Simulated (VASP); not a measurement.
# Hf4B4IrRh11 (a cell with a defect) in VASP: relaxation of the atoms with PBEsol

Aim: the relaxation of the atoms of Hf4B4IrRh11 (a cell with a defect) with PBEsol.

Everything below comes from runs of VASP 6.6.1. Logs are shortened: lines on timing, memory, paths and dates and some standing lists are left out, and cuts for length are marked.

### 1 The cell of the first run

The cell holds a defect, 20 atoms: a = 8.191 Å, b = 8.191 Å, c = 4.095 Å, α = 90.00°, β = 90.00°, γ = 90.00°.

### 2 Relaxation of the atoms, PBEsol

Contents of INCAR:

```
PREC = Accurate
ENCUT = 450
EDIFF = 1E-7
ISMEAR = -1
SIGMA = 0.05
LREAL = False
LASPH = True
NELM = 120
ALGO = Normal
ISIF = 2
LWAVE = False
LCHARG = False
GGA = PS
IBRION = 2
NSW = 60
EDIFFG = -0.05
GGA_COMPAT = False
NELMIN = 4
KPAR = 4
```

Contents of KPOINTS:

```
Automatic mesh
0
Gamma
  2 2 3
```

Contents of POSCAR:

```
Hf4B4IrRh11
1.0
    8.1905255600      0.0000000000      0.0000000000
    0.0000000000      8.1905255600      0.0000000000
    0.0000000000      0.0000000000      4.0952627800
Hf B Rh Ir
4 4 11 1
Direct
    0.0000000000      0.0000000000      0.0000000000
    0.0000000000      0.5000000000      0.0000000000
    0.5000000000      0.0000000000      0.0000000000
    0.5000000000      0.5000000000      0.0000000000
    0.2500000000      0.2500000000      0.5000000000
    0.2500000000      0.7500000000      0.5000000000
    0.7500000000      0.2500000000      0.5000000000
    0.7500000000      0.7500000000      0.5000000000
    0.0000000000      0.2500000000      0.5000000000
    0.2500000000      0.2500000000      0.0000000000
    0.0000000000      0.7500000000      0.5000000000
    0.2500000000      0.7500000000      0.0000000000
    0.2500000000      0.5000000000      0.5000000000
    0.5000000000      0.2500000000      0.5000000000
    0.7500000000      0.2500000000      0.0000000000
    0.7500000000      0.0000000000      0.5000000000
    0.5000000000      0.7500000000      0.5000000000
    0.7500000000      0.7500000000      0.0000000000
    0.7500000000      0.5000000000      0.5000000000
    0.2500000000      0.0000000000      0.5000000000
```

Potentials or basis: VASP PAW PBE potentials, release 64 (Hf_pv, B, Rh_pv, Ir).

The run is started by

```bash
cat potpaw_PBE.64/Hf_pv/POTCAR potpaw_PBE.64/B/POTCAR potpaw_PBE.64/Rh_pv/POTCAR potpaw_PBE.64/Ir/POTCAR > POTCAR
mpirun -np 4 vasp_std > vasp.out
```

OUTCAR:

```text
PREC = Accurate
   ENCUT = 450
   EDIFF = 1E-7
   ISMEAR = -1
   LREAL = False
   LASPH = True
   NELM = 120
   ISIF = 2
   GGA = PS
   IBRION = 2
   NSW = 60
   EDIFFG = -0.05
   NELMIN = 4

 ion  position               nearest neighbor table
   1  0.000  0.000  0.000-   9 2.90  10 2.90  11 2.90  12 2.90  15 2.90  16 2.90  18 2.90  20 2.90
                             9 2.90  11 2.90  16 2.90  20 2.90
   2  0.000  0.500  0.000-   9 2.90  10 2.90  11 2.90  12 2.90  13 2.90  15 2.90  18 2.90  19 2.90
                             9 2.90  11 2.90  13 2.90  19 2.90
   3  0.500  0.000  0.000-  10 2.90  12 2.90  14 2.90  15 2.90  16 2.90  17 2.90  18 2.90  20 2.90
                            14 2.90  16 2.90  17 2.90  20 2.90
   4  0.500  0.500  0.000-  10 2.90  12 2.90  13 2.90  14 2.90  15 2.90  17 2.90  18 2.90  19 2.90
                            13 2.90  14 2.90  17 2.90  19 2.90
   5  0.250  0.250  0.500-   9 2.05  10 2.05  13 2.05  14 2.05  20 2.05  10 2.05
   6  0.250  0.750  0.500-  11 2.05  12 2.05  13 2.05  17 2.05  20 2.05  12 2.05
   7  0.750  0.250  0.500-   9 2.05  14 2.05  15 2.05  16 2.05  19 2.05  15 2.05
   8  0.750  0.750  0.500-  11 2.05  16 2.05  17 2.05  18 2.05  19 2.05  18 2.05
   9  0.000  0.250  0.500-   5 2.05   7 2.05   1 2.90   2 2.90  10 2.90  13 2.90  15 2.90  16 2.90
                            19 2.90  20 2.90   1 2.90   2 2.90  10 2.90  15 2.90
  10  0.250  0.250  0.000-   5 2.05   5 2.05   3 2.90   4 2.90   1 2.90   9 2.90  13 2.90  14 2.90
                            20 2.90   2 2.90   9 2.90  13 2.90  14 2.90  20 2.90
  11  0.000  0.750  0.500-   6 2.05   8 2.05   1 2.90   2 2.90  12 2.90  13 2.90  16 2.90  18 2.90
[... 5 lines left out ...]
  14  0.500  0.250  0.500-   5 2.05   7 2.05   3 2.90   4 2.90  10 2.90  13 2.90  15 2.90  16 2.90
                            19 2.90  20 2.90   3 2.90   4 2.90  10 2.90  15 2.90
  15  0.750  0.250  0.000-   7 2.05   7 2.05   3 2.90   4 2.90   1 2.90   9 2.90  14 2.90  16 2.90
                            19 2.90   2 2.90   9 2.90  14 2.90  16 2.90  19 2.90
  16  0.750  0.000  0.500-   7 2.05   8 2.05   1 2.90   3 2.90   9 2.90  11 2.90  14 2.90  15 2.90
                            17 2.90  18 2.90   1 2.90   3 2.90  15 2.90  18 2.90
  17  0.500  0.750  0.500-   6 2.05   8 2.05   3 2.90   4 2.90  12 2.90  13 2.90  16 2.90  18 2.90
                            19 2.90  20 2.90   3 2.90   4 2.90  12 2.90  18 2.90
  18  0.750  0.750  0.000-   8 2.05   8 2.05   3 2.90   4 2.90   1 2.90  11 2.90  16 2.90  17 2.90
                            19 2.90   2 2.90  11 2.90  16 2.90  17 2.90  19 2.90
  19  0.750  0.500  0.500-   7 2.05   8 2.05   2 2.90   4 2.90   9 2.90  11 2.90  14 2.90  15 2.90
                            17 2.90  18 2.90   2 2.90   4 2.90  15 2.90  18 2.90
  20  0.250  0.000  0.500-   5 2.05   6 2.05   1 2.90   3 2.90   9 2.90  10 2.90  11 2.90  12 2.90
                            14 2.90  17 2.90   1 2.90   3 2.90  10 2.90  12 2.90

  LATTYP: Found a simple tetragonal cell.
 ALAT       =     8.1905255600
 C/A-ratio  =     0.5000000000

  Lattice vectors:

 A1 = (   8.1905255600,   0.0000000000,   0.0000000000)
 A2 = (   0.0000000000,   8.1905255600,   0.0000000000)
 A3 = (   0.0000000000,   0.0000000000,   4.0952627800)

Analysis of symmetry for initial positions (statically):
=====================================================================
 Subroutine PRICEL returns:
 Original cell was already a primitive cell.

 Routine SETGRP: Setting up the symmetry group for a
 simple tetragonal supercell.

 Subroutine GETGRP returns: Found  8 space group operations
 (whereof  4 operations were pure point group operations)
 out of a pool of 16 trial point group operations.

The static configuration has the point symmetry C_2v.
 The point group associated with its full space group is D_2h.

Analysis of symmetry for dynamics (positions and initial velocities):
=====================================================================
 Subroutine PRICEL returns:
 Original cell was already a primitive cell.

 Routine SETGRP: Setting up the symmetry group for a
 simple tetragonal supercell.

 Subroutine GETGRP returns: Found  8 space group operations
 (whereof  4 operations were pure point group operations)
 out of a pool of 16 trial point group operations.

The dynamic configuration has the point symmetry C_2v.
 The point group associated with its full space group is D_2h.

 Subroutine INISYM returns: Found  8 space group operations
 (whereof  4 operations are pure point group operations),
 and found     1 'primitive' translations

----------------------------------------------------------------------------------------

                                     Primitive cell

  volume of cell :     274.7295

  direct lattice vectors                    reciprocal lattice vectors
[... 66 lines left out ...]

  Length of vectors
     0.061046144  0.061046144  0.081394858

  Shift w.r.t. Gamma in fractional coordinates (k-lattice)
     0.000000000  0.000000000  0.000000000

 Subroutine IBZKPT returns following result:
 ===========================================

 Found      8 irreducible k-points:

 Following reciprocal coordinates:
            Coordinates               Weight
  0.000000  0.000000  0.000000      1.000000
  0.500000  0.000000  0.000000      1.000000
  0.000000  0.500000  0.000000      1.000000
  0.500000  0.500000  0.000000      1.000000
  0.000000  0.000000  0.333333      2.000000
  0.500000  0.000000  0.333333      2.000000
  0.000000  0.500000  0.333333      2.000000
  0.500000  0.500000  0.333333      2.000000
   k-points           NKPTS =      8   k-points in BZ     NKDIM =      8   number of bands    NBANDS=    135
   number of dos      NEDOS =    301   number of ions     NIONS =     20
   total plane-waves  NPLWV = 100800
   dimension x,y,z NGX =    60 NGY =   60 NGZ =   28
   dimension x,y,z NGXF=   120 NGYF=  120 NGZF=   56
   ions per type =               4   4  11   1
   NGX,Y,Z   is equivalent  to a cutoff of  12.18, 12.18, 11.37 a.u.
   NGXF,Y,Z  is equivalent  to a cutoff of  24.36, 24.36, 22.73 a.u.
 SYSTEM =  unknown system
   PREC   = accura    normal or accurate (medium, high low for compatibility)
   ISTART =      0    job   : 0-new  1-cont  2-samecut
   ICHARG =      2    charge: 1-file 2-atom 10-const
   ISPIN  =      1    spin polarized calculation?
   LNONCOLLINEAR =      F non collinear calculations
   LSORBIT =      F    spin-orbit coupling
   LASPH  =      T    aspherical Exc in radial PAW
   ENCUT  =  450.0 eV  33.07 Ry    5.75 a.u.  14.17 14.17  7.08*2*pi/ulx,y,z
   NELM   =    120;   NELMIN=  4; NELMDL= -5     # of ELM steps
   EDIFF  = 0.1E-06   stopping-criterion for ELM
   LREAL  =      F    real-space projection
   EDIFFG = -.5E-01   stopping-criterion for IOM
   NSW    =     60    number of steps for IOM
   IBRION =      2    ionic relax: 0-MD 1-quasi-New 2-CG
   NFREE  =      1    steps in history (QN), initial steepest desc. (CG)
   ISIF   =      2    stress and relaxation
   ISYM   =      2    0-nonsym 1-usesym 2-fastsym
   POTIM  = 0.5000    time-step for ionic-motion
   TEBEG  =    0.0;   TEEND  =   0.0 temperature during run
   PSTRESS=    0.0 pullay stress
   NELECT =     226.0000    total number of electrons
   NUPDOWN=      -1.0000    fix difference up-down
   EMIN   =  10.00;   EMAX   =-10.00  energy-range for DOS
   EFERMI =   0.00;   METHOD = LEGACY
   ISMEAR =    -1;   SIGMA  =   0.05  broadening in eV -4-tet -1-fermi 0-gaus
   EFERMI_NEDOS =   21; number of points for ismear=-14 and -15
   IALGO  =     38    algorithm
   IMIX   =      4    mixing-type and parameters
     AMIX     =   0.40;   BMIX     =  1.00
     AMIX_MAG =   1.60;   BMIX_MAG =  1.00
  volume/ion in A,a.u.               =      13.74        92.70
  Fermi-wavevector in a.u.,A,eV,Ry     =   1.533943  2.898732 32.014249  2.352981
  Thomas-Fermi vector in A             =   2.640940
   LORBIT       =      0    0 simple, 1 ext, 2 COOP (PROOUT), +10 PAW based schemes
   GGA     = PS    functional components
   LHFCALC =     F    Hartree Fock is set to
   AEXX    =    0.0000 exact exchange contribution
   IVDW    =     0    specifies the selected vdW correction
   LEPSILON=     F    determine dielectric tensor
   LRPA    =     F    only Hartree local field effects (RPA)
 conjugate gradient relaxation of ions
 non-spin polarized calculation
  energy-cutoff  :      450.00
  volume of cell :      274.73
 maximum number of plane-waves:      5988
 NGX is ok and might be reduce to    60
   NGX = 29   NGY = 29   NGZ = 15

--------------------------------------- Ionic step        1  -------------------------------------------

 number of electron     226.0000215 magnetization

 Free energy of the ion-electron system (eV)
  ---------------------------------------------------
  ext. energy  EPLUGINS =         0.00000000
  ---------------------------------------------------
  free energy    TOTEN  =      -185.00505736 eV

  energy without entropy =     -184.96187968  energy(sigma->0) =     -184.98346852

------------------------ aborting loop because EDIFF is reached ----------------------------------------

  FORCE on cell =-STRESS in cart. coord.  units (eV):
  Direction    XX          YY          ZZ          XY          YZ          ZX
  --------------------------------------------------------------------------------------
  -------------------------------------------------------------------------------------
  Total       -4.8677312     -4.7845114     -4.5992420      0.0000000      0.0000000      0.0000000
  in kB      -28.3878076    -27.9024839    -26.8220231      0.0000000      0.0000000      0.0000000
  external PRESSURE =     -27.7041049 kB  Pullay stress =       0.0000000 kB
[... 203 lines left out ...]
--------------------------------------- Ionic step        5  -------------------------------------------

 number of electron     226.0000193 magnetization

 Free energy of the ion-electron system (eV)
  ---------------------------------------------------
  ext. energy  EPLUGINS =         0.00000000
  ---------------------------------------------------
  free energy    TOTEN  =      -185.01871425 eV

  energy without entropy =     -184.97631847  energy(sigma->0) =     -184.99751636

 E-fermi :   9.5614     XC(G=0): -13.2428

 val. band max:        9.5523266741   @ k =   0.5000   0.0000   0.0000
 cond. band min:      10.2549270054   @ k =   0.0000   0.0000   0.3333
 fundamental gap:      0.7026003313
 Fermi energy:         9.5614086644

 k-point     1 :       0.0000    0.0000    0.0000
  band No.  band energies     occupation
      1     -37.5154      2.00000
      2     -37.4482      2.00000
      3     -37.4373      2.00000
      4     -37.4300      2.00000
      5     -37.4276      2.00000
      6     -37.4152      2.00000
[... 1013 lines left out ...]
    124      10.9560      0.00000
    125      11.0526      0.00000
 [bands above 125 left out]

------------------------ aborting loop because EDIFF is reached ----------------------------------------

  FORCE on cell =-STRESS in cart. coord.  units (eV):
  Direction    XX          YY          ZZ          XY          YZ          ZX
  --------------------------------------------------------------------------------------
  -------------------------------------------------------------------------------------
  Total       -4.9182903     -4.8898155     -4.7060877      0.0000000      0.0000000      0.0000000
  in kB      -28.6826602    -28.5166001    -27.4451296      0.0000000      0.0000000      0.0000000
  external PRESSURE =     -28.2147966 kB  Pullay stress =       0.0000000 kB
[... 35 lines left out ...]
  FREE ENERGIE OF THE ION-ELECTRON SYSTEM (eV)
  ---------------------------------------------------
  free  energy   TOTEN  =      -185.0187142521 eV

  energy  without entropy=     -184.9763184682  energy(sigma->0) =     -184.99751636

 reached required accuracy - stopping structural energy minimisation
```

It took 11 min on 4 MPI ranks of Intel Xeon Platinum 8259CL at 2.50GHz (Skylake/Cascade Lake), shared host; peak memory 0.47 GiB.

What came out:

```
Free energy                  : -185.0187 eV
Energy gained by relaxing    : 0.7 meV/atom
Ionic steps                  : 5
Pressure after relaxing      : -2.8 GPa
Largest force after relaxing : 0.029 eV/Å
Band gap on the k mesh       : zero (bands 113 and 114 overlap by 0.07 eV)
```

Forces on the atoms (eV/Å):
```
Hf   0.021  0.000  0.000
Hf   0.027  0.000  0.000
Hf  -0.021  0.000  0.000
Hf  -0.027  0.000  0.000
B    0.000 -0.004  0.000
B    0.000  0.004  0.000
B    0.000 -0.006  0.000
B    0.000  0.006  0.000
Rh  -0.019  0.007  0.000
Rh   0.000 -0.014  0.000
Rh  -0.019 -0.007  0.000
Rh   0.000  0.014  0.000
Rh   0.000  0.000  0.000
Rh   0.019  0.007  0.000
Rh   0.000  0.029  0.000
Rh   0.000  0.000  0.000
Rh   0.019 -0.007  0.000
Rh   0.000 -0.029  0.000
Rh   0.000  0.000  0.000
Ir   0.000  0.000  0.000
```

Step by step:
| step | energy change (eV) | largest force (eV/Å) | pressure (GPa) |
| --- | --- | --- | --- |
| 1 | 0.0000 | 0.4608 | -2.77 |
| 2 | -0.0116 | 0.0856 | -2.83 |
| 3 | -0.0116 | 0.0858 | -2.82 |
| 4 | -0.0127 | 0.0620 | -2.82 |
| 5 | -0.0137 | 0.0291 | -2.82 |

Final structure:
```yaml
crystal:
  lattice:
    - [8.19053, 0.00000, 0.00000]
    - [0.00000, 8.19053, 0.00000]
    - [0.00000, 0.00000, 4.09526]
  atoms:
    - { symbol: Hf, position: [0.99914, 0.00000, 0.00000] }
    - { symbol: Hf, position: [0.99859, 0.50000, 0.00000] }
    - { symbol: Hf, position: [0.50086, 0.00000, 0.00000] }
    - { symbol: Hf, position: [0.50141, 0.50000, 0.00000] }
    - { symbol: B, position: [0.25000, 0.25276, 0.50000] }
    - { symbol: B, position: [0.25000, 0.74724, 0.50000] }
    - { symbol: B, position: [0.75000, 0.24974, 0.50000] }
    - { symbol: B, position: [0.75000, 0.75026, 0.50000] }
    - { symbol: Rh, position: [0.99969, 0.24963, 0.50000] }
    - { symbol: Rh, position: [0.25000, 0.24796, 0.00000] }
    - { symbol: Rh, position: [0.99969, 0.75037, 0.50000] }
    - { symbol: Rh, position: [0.25000, 0.75204, 0.00000] }
    - { symbol: Rh, position: [0.25000, 0.50000, 0.50000] }
    - { symbol: Rh, position: [0.50031, 0.24963, 0.50000] }
    - { symbol: Rh, position: [0.75000, 0.25097, 0.00000] }
    - { symbol: Rh, position: [0.75000, 0.00000, 0.50000] }
    - { symbol: Rh, position: [0.50031, 0.75037, 0.50000] }
    - { symbol: Rh, position: [0.75000, 0.74903, 0.00000] }
    - { symbol: Rh, position: [0.75000, 0.50000, 0.50000] }
    - { symbol: Ir, position: [0.25000, 0.00000, 0.50000] }
```

Caveat: the k points lie up to 0.51 Å⁻¹ apart; the PAW data sets were made with another functional, which shifts forces and pressure a little; spin-orbit coupling is left out, which moves the levels of the heavy elements; the relaxation stopped at a loose force limit of 0.05 eV/Å, so its end isn't a converged minimum.

The gap in the log of VASP goes by the Fermi energy; the results here count the filled bands.